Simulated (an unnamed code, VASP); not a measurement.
# Cross-check of Rb2Te between VASP and the unnamed code, part 2 of 2

Wanted: the spread between two codes on one cell, functional and k mesh.  The cell comes out of the VASP series on this material, whose earlier steps may have relaxed, scaled or displaced it; both programs get it as it stands.

VASP 6.6.1 and the unnamed code.

So far. Step 2 (unnamed code: single point, LDA): The run ends at a pressure of -1.26 GPa. Step 3 (VASP: single point, LDA): The run ends at a pressure of -1.23 GPa.

## 6. VASP: band structure, LDA, spin-orbit coupling

Level of this step: LDA, spin-orbit coupling; plane waves and PAW (Rb_sv, Te) (VASP).

Levels along a path test the potential and the projectors away from the mesh points.

The input, INCAR:

```
SYSTEM = Rb2Te
PREC = Accurate
ENCUT = 400
EDIFF = 1E-06
NELM = 100
ISMEAR = 0
SIGMA = 0.02
LREAL = .FALSE.
ALGO = Normal
GGA = CA
LNONCOLLINEAR = .TRUE.
MAGMOM = 0 0 0 0 0 0 0 0 0
NBANDS = 36
GGA_COMPAT = .FALSE.
LASPH = .TRUE.
LSORBIT = .TRUE.
LORBIT = 11
LWAVE = .FALSE.
LCHARG = .FALSE.
KPAR = 4
ISIF = 2
```

The input, POSCAR:

```
Rb2Te
1.0
    0.0000000000      4.2811040000      4.2811040000
    4.2811040000      0.0000000000      4.2811040000
    4.2811040000      4.2811040000      0.0000000000
Rb Te
2 1
Direct
    0.2500000000      0.2500000000      0.2500000000
    0.7500000000      0.7500000000      0.7500000000
    0.0000000000      0.0000000000      0.0000000000
```

The input, KPOINTS:

```
Automatic mesh
0
Gamma
6 6 6
0 0 0
```

The input, KPOINTS_OPT:

```
Line mode
16
Line-mode
Reciprocal
  0.00000000   0.00000000   0.00000000 GAMMA
  0.50000000   0.00000000   0.50000000 X

  0.50000000   0.00000000   0.50000000 X
  0.50000000   0.25000000   0.75000000 W

  0.50000000   0.25000000   0.75000000 W
  0.37500000   0.37500000   0.75000000 K

  0.37500000   0.37500000   0.75000000 K
  0.00000000   0.00000000   0.00000000 GAMMA

  0.00000000   0.00000000   0.00000000 GAMMA
  0.50000000   0.50000000   0.50000000 L

  0.50000000   0.50000000   0.50000000 L
  0.62500000   0.25000000   0.62500000 U

  0.62500000   0.25000000   0.62500000 U
  0.50000000   0.25000000   0.75000000 W

  0.50000000   0.25000000   0.75000000 W
  0.50000000   0.50000000   0.50000000 L

  0.50000000   0.50000000   0.50000000 L
  0.37500000   0.37500000   0.75000000 K

  0.62500000   0.25000000   0.62500000 U
  0.50000000   0.00000000   0.50000000 X
```

Potentials, in the order of the species: Rb_sv and Te (LDA family, release 64).

Launch:

```console
mpirun -np 4 vasp_ncl
```

Numbers of over 12 decimals in the logs are rounded to 6 here.

Output:

```text
[... set-up lines as in an earlier step ...]
 entering main loop
       N       E                     dE             d eps       ncg     rms          rms(c)
DAV:   1     0.136263002357E+03    0.13626E+03   -0.80933E+03  1152   0.870E+02
DAV:   2     0.408355763990E+01   -0.13218E+03   -0.12608E+03  1388   0.204E+02
DAV:   3    -0.946830986959E+01   -0.13552E+02   -0.13502E+02  1708   0.610E+01
DAV:   4    -0.990940135918E+01   -0.44109E+00   -0.44015E+00  1676   0.116E+01
[...]
DAV:  13    -0.907406600678E+01   -0.21507E-04   -0.29097E-05  1432   0.150E-02    0.277E-02
DAV:  14    -0.907407956303E+01   -0.13556E-04   -0.13424E-05  1244   0.168E-02    0.793E-03
DAV:  15    -0.907408028382E+01   -0.72079E-06   -0.36183E-06  1088   0.715E-03
   1 F= -.90740803E+01 E0= -.90740803E+01  d E =-.112103E-18  mag=    -0.0000    -0.0000    -0.0000
 Start KPOINTS_OPT (optional k-point list driver)
k-point batch [1-16\160]
       N       E                     dE             ncg
DAV:   1    -0.185146779248E+04   -0.52107E+04     1152
DAV:   2    -0.391520813282E+04   -0.20637E+04     1420
DAV:   3    -0.410744494371E+04   -0.19224E+03     1588
DAV:   4    -0.411579864588E+04   -0.83537E+01     1776
DAV:   5    -0.411602026448E+04   -0.22162E+00     1552
DAV:   6    -0.411602597682E+04   -0.57123E-02     1772
DAV:   7    -0.411602608426E+04   -0.10744E-03     1608
DAV:   8    -0.411602608826E+04   -0.40012E-05     1484
DAV:   9    -0.411602608834E+04   -0.86285E-07     1072
[...]
k-point batch [145-160\160]
       N       E                     dE             ncg
DAV:   1    -0.187495176659E+04   -0.97607E+04     1152
DAV:   2    -0.389637468754E+04   -0.20214E+04     1384
DAV:   3    -0.410823636583E+04   -0.21186E+03     1656
DAV:   4    -0.411648518976E+04   -0.82488E+01     1752
DAV:   5    -0.411676377685E+04   -0.27859E+00     1584
DAV:   6    -0.411676789753E+04   -0.41207E-02     1760
DAV:   7    -0.411676798495E+04   -0.87414E-04     1640
DAV:   8    -0.411676798718E+04   -0.22324E-05     1432
DAV:   9    -0.411676798728E+04   -0.10263E-06     1048
```

Parts of OUTCAR (step 6):

```text
  Total       -1.1989536     -1.1989536     -1.1989536      0.0000000      0.0000000      0.0000000
  in kB      -12.2409642    -12.2409642    -12.2409642      0.0000000      0.0000000      0.0000000
  external PRESSURE =     -12.2409642 kB  Pullay stress =       0.0000000 kB

 POSITION                                       TOTAL-FORCE (eV/Angst)
 -----------------------------------------------------------------------------------
      2.14055      2.14055      2.14055        -0.000000      0.000000      0.000000
      6.42166      6.42166      6.42166         0.000000     -0.000000     -0.000000
      0.00000      0.00000      0.00000        -0.000000      0.000000     -0.000000
 -----------------------------------------------------------------------------------
    total drift:                                0.000000      0.000000      0.000000

  FREE ENERGIE OF THE ION-ELECTRON SYSTEM (eV)
  ---------------------------------------------------
  free  energy   TOTEN  =        -9.0740802838 eV

  energy  without entropy=       -9.0740802838  energy(sigma->0) =       -9.07408028

 magnetization (x)
# of ion       s       p       d       tot
------------------------------------------
    1       -0.000   0.000   0.000  -0.000
    2       -0.000  -0.000   0.000  -0.000
    3        0.000  -0.000  -0.000   0.000
--------------------------------------------------
tot         -0.000  -0.000  -0.000  -0.000

 magnetization (y)
# of ion       s       p       d       tot
------------------------------------------
    1        0.000   0.000   0.000   0.000
    2        0.000   0.000   0.000   0.000
    3        0.000  -0.000  -0.000   0.000
--------------------------------------------------
tot          0.000   0.000  -0.000   0.000

 magnetization (z)
# of ion       s       p       d       tot
------------------------------------------
    1       -0.000   0.000   0.000  -0.000
    2       -0.000   0.000   0.000  -0.000
    3        0.000   0.000   0.000   0.000
--------------------------------------------------
tot         -0.000   0.000   0.000  -0.000

[... 1 part as in an earlier step ...]

[... 2 further parts left out ...]
[key lines of the parts left out:]
E-fermi :  -0.0141
```

The run ends at a pressure of -1.22 GPa.

## 7. The unnamed code: band structure, LDA, spin-orbit coupling

The same cell, functional (in two slightly different forms), mesh and smearing now go to the unnamed code, which takes its cutoff from its data sets.

The cell comes out of the VASP series on this material, whose earlier steps may have relaxed, scaled or displaced it; both programs get it as it stands.

The input, input.yaml:

```yaml
crystal:
  lattice:
    - [0.0, 4.281104, 4.281104]
    - [4.281104, 0.0, 4.281104]
    - [4.281104, 4.281104, 0.0]
  atoms:
    - { symbol: Rb, position: [0.25, 0.25, 0.25] }
    - { symbol: Rb, position: [0.75, 0.75, 0.75] }
    - { symbol: Te, position: [0.0, 0.0, 0.0] }
hamiltonian:
  xc: lda
  pseudopotentials: { kind: paw_fr }
magnetization:
  noncollinear: true
  spin_orbit: true
kpoints:
  mp_grid: { grid: [6, 6, 6] }
  band_path:
    path:
      - [0.0, 0.0, 0.0]
      - [0.16667, 0.0, 0.16667]
      - [0.33333, 0.0, 0.33333]
      - [0.5, 0.0, 0.5]
      - [0.5, 0.08333, 0.58333]
      - [0.5, 0.18333, 0.68333]
      - [0.5, 0.25, 0.75]
      - [0.45, 0.3, 0.75]
      - [0.40833, 0.34167, 0.75]
      - [0.35, 0.35, 0.7]
      - [0.225, 0.225, 0.45]
      - [0.075, 0.075, 0.15]
      - [0.03333, 0.03333, 0.03333]
      - [0.23333, 0.23333, 0.23333]
      - [0.4, 0.4, 0.4]
      - [0.51667, 0.46667, 0.51667]
      - [0.55833, 0.38333, 0.55833]
      - [0.60833, 0.28333, 0.60833]
      - [0.60833, 0.25, 0.64167]
      - [0.55833, 0.25, 0.69167]
      - [0.51667, 0.25, 0.73333]
      - [0.5, 0.3, 0.7]
      - [0.5, 0.38333, 0.61667]
      - [0.5, 0.48333, 0.51667]
      - [0.475, 0.475, 0.55]
      - [0.425, 0.425, 0.65]
      - [0.38333, 0.38333, 0.73333]
      - [0.59167, 0.18333, 0.59167]
      - [0.55, 0.1, 0.55]
      - [0.5, 0.0, 0.5]
    npoints: 1
scf:
  occupations: { method: gaussian, width: 0.02 }
  n_extra_bands: 14
output:
  forces: true
  stress: true
  eigenvalues: true
  write_density: true
  write_potential: true
  elf: true
  volumetric_format: npy
```

Launch:

```console
dft run input.yaml --threads 2 --pin off --max-ram 4608MiB --backend cpu --events-out ev --progress --plain --runs-dir out
```

Output:

```text
[...]
non-collinear run that drives no moment, with spin-orbit: no starting moment large enough to seed its density (crystal.atoms[].spin), no starting occupations that ask for one, no magnetisation constraint and no magnetic field, so the semilocal B_xc is pinned to zero
Crystal: 3 atoms, lattice volume = 156.927 Å³
Basis set: ecut = 420 eV, 3119 PW (Γ)
[...]
k-point 0: bands = [... 30 lower, 2.4861, 2.4861, 2.4861, 2.4861, 4.1404, 4.1404, 6.7428, 6.7428, ... 10 higher]
  k-point 1: bands = [... 30 lower, 2.3660, 2.3660, 2.5208, 2.5208, 4.6539, 4.6539, 6.7781, 6.7781, ... 10 higher]
  k-point 2: bands = [... 30 lower, 2.3037, 2.3037, 2.5916, 2.5916, 5.5324, 5.5324, 6.9131, 6.9131, ... 10 higher]
  k-point 15: bands = [... 30 lower, 2.2891, 2.2891, 2.5941, 2.5941, 5.4537, 5.4537, 6.5519, 6.5519, ... 10 higher]
[key lines of the parts left out:]
SCF converged after 8 iterations
Magnetization: |M| = 0.0000 μB,  M = (+0.0000, +0.0000, +0.0000) μB
Free energy (F): -13175.291048 eV
Fermi energy:    3.410719 eV
P = ⅓ Tr σ = -1.2469 GPa (-12.469 kbar)
```

Elapsed: 54 s, on 2 threads of Arm Neoverse N1, shared host; peak memory 0.68 GiB; 1.8 min of CPU time.

## 8. Side by side

What differs besides the data sets and the points named for the pairs above, as far as they apply: spin-orbit coupling enters by fully relativistic files in the unnamed code and inside the spheres in VASP; the data sets hold 34 valence electrons in the unnamed code (fully relativistic PAW (standard-fr) files) and 24 in VASP. Total energies have different zeros and are not compared.

Compared:

```
                     quantity  unnamed  VASP  difference
               pressure (GPa)   -1.25  -1.22       -0.02
gap over the path points (eV)   1.460  1.475      -0.016
```

Levels at points of the path, from each program's valence-band top (eV; 8 filled, then empty):

```
k (reciprocal lattice)                                                                        unnamed                                                                           VASP
     0.000 0.000 0.000  -8.82 -8.82 -0.84 -0.84 -0.20 -0.20 -0.20 -0.20 1.46 1.46 4.06 4.06 4.06 4.06  -8.78 -8.78 -0.82 -0.82 -0.20 -0.20 -0.20 -0.20 1.48 1.48 4.05 4.05 4.05 4.05
     0.167 0.000 0.167  -8.74 -8.74 -0.90 -0.90 -0.33 -0.33 -0.14 -0.14 2.14 2.14 3.88 3.88 4.23 4.23  -8.70 -8.70 -0.88 -0.88 -0.33 -0.33 -0.15 -0.15 2.15 2.15 3.88 3.88 4.22 4.22
     0.333 0.000 0.333  -8.62 -8.62 -1.05 -1.05 -0.34 -0.34 -0.05 -0.05 2.91 2.91 3.92 3.92 4.06 4.06  -8.58 -8.58 -1.03 -1.03 -0.34 -0.34 -0.05 -0.05 2.91 2.91 3.93 3.93 4.06 4.06
     0.500 0.000 0.500    -8.57 -8.57 -1.10 -1.10 -0.31 -0.31 0.00 0.00 2.65 2.65 3.58 3.58 5.00 5.00    -8.53 -8.53 -1.09 -1.09 -0.30 -0.30 0.00 0.00 2.65 2.65 3.58 3.58 4.99 4.99
     0.500 0.083 0.583  -8.57 -8.57 -1.07 -1.07 -0.33 -0.33 -0.03 -0.03 2.69 2.69 3.66 3.66 4.93 4.93  -8.53 -8.53 -1.05 -1.05 -0.33 -0.33 -0.03 -0.03 2.69 2.69 3.66 3.66 4.93 4.93
     0.500 0.183 0.683  -8.57 -8.57 -0.96 -0.96 -0.41 -0.41 -0.10 -0.10 2.79 2.79 3.93 3.93 4.50 4.50  -8.53 -8.53 -0.94 -0.94 -0.40 -0.40 -0.09 -0.09 2.79 2.79 3.93 3.93 4.50 4.50
     0.500 0.250 0.750  -8.57 -8.57 -0.92 -0.92 -0.44 -0.44 -0.11 -0.11 2.82 2.82 4.14 4.14 4.24 4.24  -8.53 -8.53 -0.90 -0.90 -0.44 -0.44 -0.11 -0.11 2.82 2.82 4.15 4.15 4.24 4.24
     0.450 0.300 0.750  -8.57 -8.57 -0.94 -0.94 -0.42 -0.42 -0.10 -0.10 2.82 2.82 3.98 3.98 4.44 4.44  -8.53 -8.53 -0.92 -0.92 -0.42 -0.42 -0.10 -0.10 2.83 2.83 3.98 3.98 4.44 4.44
     0.408 0.342 0.750  -8.57 -8.57 -0.96 -0.96 -0.40 -0.40 -0.10 -0.10 2.83 2.83 3.86 3.86 4.67 4.67  -8.53 -8.53 -0.95 -0.95 -0.40 -0.40 -0.10 -0.10 2.83 2.83 3.86 3.86 4.67 4.67
     0.350 0.350 0.700  -8.58 -8.58 -0.94 -0.94 -0.41 -0.41 -0.11 -0.11 2.91 2.91 3.88 3.88 4.70 4.70  -8.54 -8.54 -0.92 -0.92 -0.41 -0.41 -0.11 -0.11 2.91 2.91 3.88 3.88 4.71 4.71
```

Among the levels compared (up to four filled and three empty ones at each point), filled levels agree within 41 meV and empty ones within 16 meV. The unnamed code's pressure holds a Pulay correction of 0.01 GPa; VASP's holds none.

## 9. Further runs

An all-electron run, which needs no data sets, serves as referee.

```
                              run  difference in gap over the path points (eV)
                         as above                                       -0.016
The unnamed code's all-electron LAPW method                                       -0.016
```

The further unnamed-code run took 2.3 min on 2 threads of Arm Neoverse N1, shared host.

## 10. VASP: band structure, LDA

Levels along a path test the potential and the projectors away from the mesh points. The cell compared in this pair holds 154.58 Å³, against 156.93 Å³ for the pair before.

The input, INCAR:

```
SYSTEM = Rb2Te
PREC = Accurate
ENCUT = 400
EDIFF = 1E-06
NELM = 100
ISMEAR = 0
SIGMA = 0.02
LREAL = .FALSE.
ALGO = Normal
GGA = CA
NBANDS = 25
LORBIT = 11
LWAVE = .FALSE.
LCHARG = .FALSE.
KPAR = 4
ISIF = 2
```

The input, POSCAR:

```
Rb2Te
1.0
    0.0000000000      4.2596984800      4.2596984800
    4.2596984800      0.0000000000      4.2596984800
    4.2596984800      4.2596984800      0.0000000000
Rb Te
2 1
Direct
    0.2500000000      0.2500000000      0.2500000000
    0.7500000000      0.7500000000      0.7500000000
    0.0000000000      0.0000000000      0.0000000000
```

KPOINTS is that of step 6.

KPOINTS_OPT is that of step 6.

Launch:

```console
mpirun -np 4 vasp_std
```

Output:

```text
[... set-up lines as in an earlier step ...]
 entering main loop
       N       E                     dE             d eps       ncg     rms          rms(c)
DAV:   1     0.110306718980E+03    0.11031E+03   -0.79446E+03   800   0.617E+02
DAV:   2     0.614783063904E+00   -0.10969E+03   -0.10568E+03   980   0.153E+02
DAV:   3    -0.952921935566E+01   -0.10144E+02   -0.10102E+02  1350   0.398E+01
DAV:   4    -0.976643018243E+01   -0.23721E+00   -0.23706E+00  1136   0.602E+00
[...]
DAV:  13    -0.893249860991E+01   -0.93312E-05   -0.21251E-05   948   0.187E-02    0.118E-02
DAV:  14    -0.893249502871E+01    0.35812E-05   -0.23169E-05   941   0.128E-02    0.748E-03
DAV:  15    -0.893249480988E+01    0.21883E-06   -0.26161E-06   815   0.481E-03
   1 F= -.89324948E+01 E0= -.89324948E+01  d E =-.169571E-24
 Start KPOINTS_OPT (optional k-point list driver)
k-point batch [1-16\160]
       N       E                     dE             ncg
DAV:   1    -0.227949056511E+04   -0.66901E+04      800
DAV:   2    -0.394928783979E+04   -0.16698E+04     1022
DAV:   3    -0.408355271962E+04   -0.13426E+03     1313
DAV:   4    -0.408731866834E+04   -0.37659E+01     1143
DAV:   5    -0.408742923275E+04   -0.11056E+00     1263
DAV:   6    -0.408743128416E+04   -0.20514E-02     1111
DAV:   7    -0.408743131820E+04   -0.34040E-04     1279
DAV:   8    -0.408743131874E+04   -0.54446E-06      822
[...]
k-point batch [145-160\160]
       N       E                     dE             ncg
DAV:   1    -0.221826544284E+04   -0.10613E+05      800
DAV:   2    -0.392739781729E+04   -0.17091E+04      974
DAV:   3    -0.408336697262E+04   -0.15597E+03     1396
DAV:   4    -0.408761340889E+04   -0.42464E+01     1136
DAV:   5    -0.408773024028E+04   -0.11683E+00     1263
DAV:   6    -0.408773232894E+04   -0.20887E-02     1168
DAV:   7    -0.408773235610E+04   -0.27159E-04     1271
DAV:   8    -0.408773235660E+04   -0.49250E-06     1048
```

Parts of OUTCAR (step 10):

```text
  Total       -1.0515630     -1.0515630     -1.0515630     -0.0000000     -0.0000000      0.0000000
  in kB      -10.8988161    -10.8988161    -10.8988161     -0.0000000     -0.0000000      0.0000000
  external PRESSURE =     -10.8988161 kB  Pullay stress =       0.0000000 kB

 POSITION                                       TOTAL-FORCE (eV/Angst)
 -----------------------------------------------------------------------------------
      2.12985      2.12985      2.12985         0.000000      0.000000      0.000000
      6.38955      6.38955      6.38955        -0.000000     -0.000000     -0.000000
      0.00000      0.00000      0.00000        -0.000000     -0.000000     -0.000000
 -----------------------------------------------------------------------------------
    total drift:                                0.000000     -0.000000      0.000000

  FREE ENERGIE OF THE ION-ELECTRON SYSTEM (eV)
  ---------------------------------------------------
  free  energy   TOTEN  =        -8.9324948099 eV

  energy  without entropy=       -8.9324948099  energy(sigma->0) =       -8.93249481

[... 3 further parts left out ...]
[key lines of the parts left out:]
E-fermi :  -0.1206
```

The run ends at a pressure of -1.09 GPa.

## 11. The unnamed code: band structure, LDA

The same cell, functional (in two slightly different forms), mesh and smearing now go to the unnamed code, which takes its cutoff from its data sets.

The cell comes out of the VASP series on this material, whose earlier steps may have relaxed, scaled or displaced it; both programs get it as it stands.

input.yaml: that of step 7 with these lines changed.

```diff
@@ -2,5 +2,5 @@
   lattice:
-    - [0.0, 4.281104, 4.281104]
-    - [4.281104, 0.0, 4.281104]
-    - [4.281104, 4.281104, 0.0]
+    - [0.0, 4.25969848, 4.25969848]
+    - [4.25969848, 0.0, 4.25969848]
+    - [4.25969848, 4.25969848, 0.0]
   atoms:
@@ -11,6 +11,3 @@
   xc: lda
-  pseudopotentials: { kind: paw_fr }
-magnetization:
-  noncollinear: true
-  spin_orbit: true
+  pseudopotentials: { kind: paw }
 kpoints:
@@ -52,3 +49,3 @@
   occupations: { method: gaussian, width: 0.02 }
-  n_extra_bands: 14
+  n_extra_bands: 7
 output:
@@ -57,5 +54 @@
   eigenvalues: true
-  write_density: true
-  write_potential: true
-  elf: true
-  volumetric_format: npy
```

Launch:

```console
dft run input.yaml --threads 2 --pin off --max-ram 4608MiB --backend cpu --events-out ev --progress --plain --runs-dir out
```

Output:

```text
[...]
Crystal: 3 atoms, lattice volume = 154.585 Å³
Basis set: ecut = 420 eV, 2975 PW (Γ)
Bands: 24, of which v1, the nominal top of the filled ones, is band 17 counted from 1 (16 counted from 0)
Symmetry: 48 space group operations
[...]
k-points: 16 of 216
[...]
k-point 0: bands = [... 13 lower, -6.0668, 2.3728, 2.3728, 2.3728, 4.2615, 6.8398, 6.8398, 8.8326, ... 3 higher]
  k-point 1: bands = [... 13 lower, -6.0087, 2.1913, 2.4055, 2.4055, 4.7790, 6.8822, 6.8822, 8.2219, ... 3 higher]
  k-point 2: bands = [... 13 lower, -5.9034, 2.0055, 2.4720, 2.4720, 5.6681, 7.0321, 7.0321, 7.2333, ... 3 higher]
  k-point 15: bands = [... 13 lower, -5.8105, 1.9638, 2.3678, 2.5834, 5.5518, 6.6775, 7.3865, 8.0375, ... 3 higher]
[key lines of the parts left out:]
SCF converged after 6 iterations
Free energy (F): -13171.715977 eV
Fermi energy:    3.426389 eV
P = ⅓ Tr σ = -1.1170 GPa (-11.170 kbar)
```

Wall time 4.9 s (2 threads); peak memory 0.39 GiB.

## 12. Differences

The two programs side by side:

```
                     quantity  unnamed  VASP  difference
               pressure (GPa)   -1.12  -1.09       -0.03
gap over the path points (eV)   1.671  1.685      -0.014
```

Levels at points of the path, from each program's valence-band top (eV; 4 filled, then empty):

```
k (reciprocal lattice)                                 unnamed                                    VASP
     0.000 0.000 0.000  -8.66 -0.22 -0.22 -0.22 1.67 4.25 4.25  -8.61 -0.22 -0.22 -0.22 1.68 4.24 4.24
     0.167 0.000 0.167  -8.58 -0.47 -0.16 -0.16 2.36 4.08 4.42  -8.53 -0.47 -0.16 -0.16 2.37 4.07 4.41
     0.333 0.000 0.333  -8.46 -0.74 -0.05 -0.05 3.11 4.15 4.28  -8.41 -0.74 -0.05 -0.05 3.10 4.16 4.28
     0.500 0.000 0.500    -8.40 -0.82 0.00 0.00 2.84 3.79 5.20    -8.35 -0.82 0.00 0.00 2.84 3.78 5.19
     0.500 0.083 0.583   -8.40 -0.77 -0.06 0.00 2.88 3.87 5.15   -8.35 -0.77 -0.06 0.00 2.87 3.86 5.15
     0.500 0.183 0.683  -8.40 -0.59 -0.26 -0.01 2.98 4.14 4.72  -8.35 -0.59 -0.26 -0.01 2.97 4.14 4.71
     0.500 0.250 0.750  -8.40 -0.43 -0.43 -0.01 3.01 4.41 4.41  -8.35 -0.43 -0.43 -0.01 3.00 4.41 4.41
     0.450 0.300 0.750  -8.40 -0.54 -0.31 -0.01 3.01 4.20 4.66  -8.35 -0.54 -0.31 -0.01 3.01 4.20 4.66
     0.408 0.342 0.750  -8.40 -0.60 -0.24 -0.02 3.02 4.08 4.90  -8.36 -0.60 -0.24 -0.02 3.02 4.08 4.90
     0.350 0.350 0.700  -8.41 -0.54 -0.30 -0.03 3.10 4.10 4.93  -8.36 -0.54 -0.30 -0.03 3.09 4.10 4.93
```

Among the levels compared (up to four filled and three empty ones at each point), filled levels agree within 49 meV and empty ones within 14 meV. The unnamed code's pressure holds a Pulay correction of 0.01 GPa; VASP's holds none.

## 13. Summary of results

```
difference in gap on the k mesh (single point, LDA)                               : -0.014 eV
difference in gap over the path points (band structure, LDA, spin-orbit coupling) : -0.016 eV
difference in gap over the path points (band structure, LDA)                      : -0.014 eV
```

**Reading.** The difference in gap over the path points is -0.016 eV (band structure, LDA, spin-orbit coupling), within the 0.08 eV picked in this series as the mark of a large difference. For single point, LDA: no further run halves the difference in gap on the k mesh; only the unnamed code's side was varied. The all-electron run, which needs no data set, lies 0.013 eV from VASP and 2.5e-4 eV from the unnamed code's PAW result, so it sides with the unnamed code. For band structure, LDA, spin-orbit coupling: no further run halves the difference in gap over the path points; only the unnamed code's side was varied. The all-electron run, which needs no data set, lies 0.016 eV from VASP and 0 eV from the unnamed code's PAW result, so it sides with the unnamed code. 2 further runs on this material are not shown. How closely two codes agree says nothing of how well the functional describes the real material.

[Lines on the potential files, build, host, timing and source positions are cut from VASP's logs without a mark.]

[Logs are printed without paths, hosts, clocks, repeated set-up lines and the standing remarks that a program may print on its own settings, such as how far it seeks lower states.]

[Hosts, paths, dates, database ids (printed as entryN), source tags and the programs' standing remarks are cut or masked in the printed files.]
